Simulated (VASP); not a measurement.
MgTl: single point with PBEsol

Crystal: MgTl.

```
CELL_PARAMETERS angstrom
3.58655 0.00000 0.00000
0.00000 3.58655 0.00000
0.00000 0.00000 3.58655
ATOMIC_POSITIONS crystal
Mg 0.00000 0.00000 0.00000
Tl 0.50000 0.50000 0.50000
```

* Program: VASP 6.6.1
* Task: single point
* Functional: PBEsol
* Potentials or basis: VASP PAW PBE potentials, release 64 (Mg, Tl_d)
* Cutoff: 520 eV
* k mesh: 12 × 12 × 12
* Occupations: gaussian, width 0.1 eV
* Spin: no spin polarisation

```
Pressure               : 1.1 GPa
Band gap on the k mesh : none (metal or under the smearing width)
```

Levels at points of the mesh, in eV from the Fermi level:
```tsv
k point	band 3	band 4	band 5	band 6	band 7	band 8	band 9	band 10	band 11	band 12
(0.00, 0.00, 0.00)	-11.45	-11.45	-11.45	-9.87	2.46	2.46	2.46	3.77	5.34	5.34
(0.50, 0.00, 0.00)	-11.59	-11.56	-11.43	-7.52	-5.06	4.76	4.76	6.04	6.24	7.31
(0.50, 0.50, 0.00)	-11.57	-11.57	-11.23	-5.52	-2.72	-2.72	-0.18	7.48	8.39	8.87
(0.50, 0.50, 0.50)	-11.79	-11.23	-11.23	-3.58	-0.37	-0.37	-0.37	2.13	2.13	2.13
```

Run time: 17 s on 1 thread of Intel(R) Xeon(R) 6975P-C (Granite Rapids), on a shared host, peak memory 0.2 GiB.

Caveat: the PAW data sets were made with another functional, which shifts forces and pressure a little. Spin-orbit coupling is left out, which matters for the levels of Tl.
